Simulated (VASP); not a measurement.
A run of VASP 6.6.1 is set up as follows.

The input INCAR:

```
PREC     = Accurate       # precision mode
ENCUT    = 520            # plane-wave cutoff, eV
EDIFF    = 1E-6           # SCF threshold, eV
ISMEAR   = 0              # smearing method
SIGMA    = 0.1            # smearing width, eV
LREAL    = False          # projectors in reciprocal space
LASPH    = True           # aspherical terms in the spheres
NELM     = 100            # most SCF steps
ALGO     = Normal         # electronic algorithm
ISIF     = 2              # what is computed and relaxed
LWAVE    = False          # write WAVECAR
LCHARG   = False          # write CHGCAR
GGA      = PE             # functional
NBANDS   = 27             # bands
```

Contents of KPOINTS:

```
regular mesh
0
Gamma
  6 6 6
```

Contents of POSCAR:

```
HgF
1.0
   -1.8300000000      1.8300000000      5.4500000000
    1.8300000000     -1.8300000000      5.4500000000
    1.8300000000      1.8300000000     -5.4500000000
Hg F
2 2
Direct
    0.9090000000      0.6090000000      0.8810000000
    1.6870000000      1.3870000000      0.8810000000
    1.1210000000      0.8210000000      0.8810000000
    1.4750000000      1.1750000000      0.8810000000
```

Potentials or basis: VASP PAW PBE potentials, release 64 (Hg, F).

Launch:

```console
$ cat potpaw_PBE.64/Hg/POTCAR potpaw_PBE.64/F/POTCAR > POTCAR
$ mpirun -np 1 vasp_std > vasp.out
```

Predict the band gap on the k mesh.

1.35 eV, indirect (least direct gap 2.20 eV).

Estimate the largest force.

2.740 eV/Å.

What does it give for the pressure?

4.6 GPa.

Forces in eV/Å, atoms in the order of the input:
```
Hg   0.000  0.000  2.740
Hg   0.000  0.000 -2.740
F    0.000  0.000 -0.614
F    0.000  0.000  0.614
```

Caveat: spin-orbit coupling is left out, which moves the levels of the heavy elements; forces of over 1 eV/Å show positions far from the minimum, so gaps and moduli don't describe the material at rest. A k mesh can miss the band edges.

Timing: the PBE single point behind this (4 atoms in its input) took 1.9 min of wall time on one MPI rank of Intel Xeon Platinum 8488C (Sapphire Rapids). The host was shared with other jobs, which can slow a run.
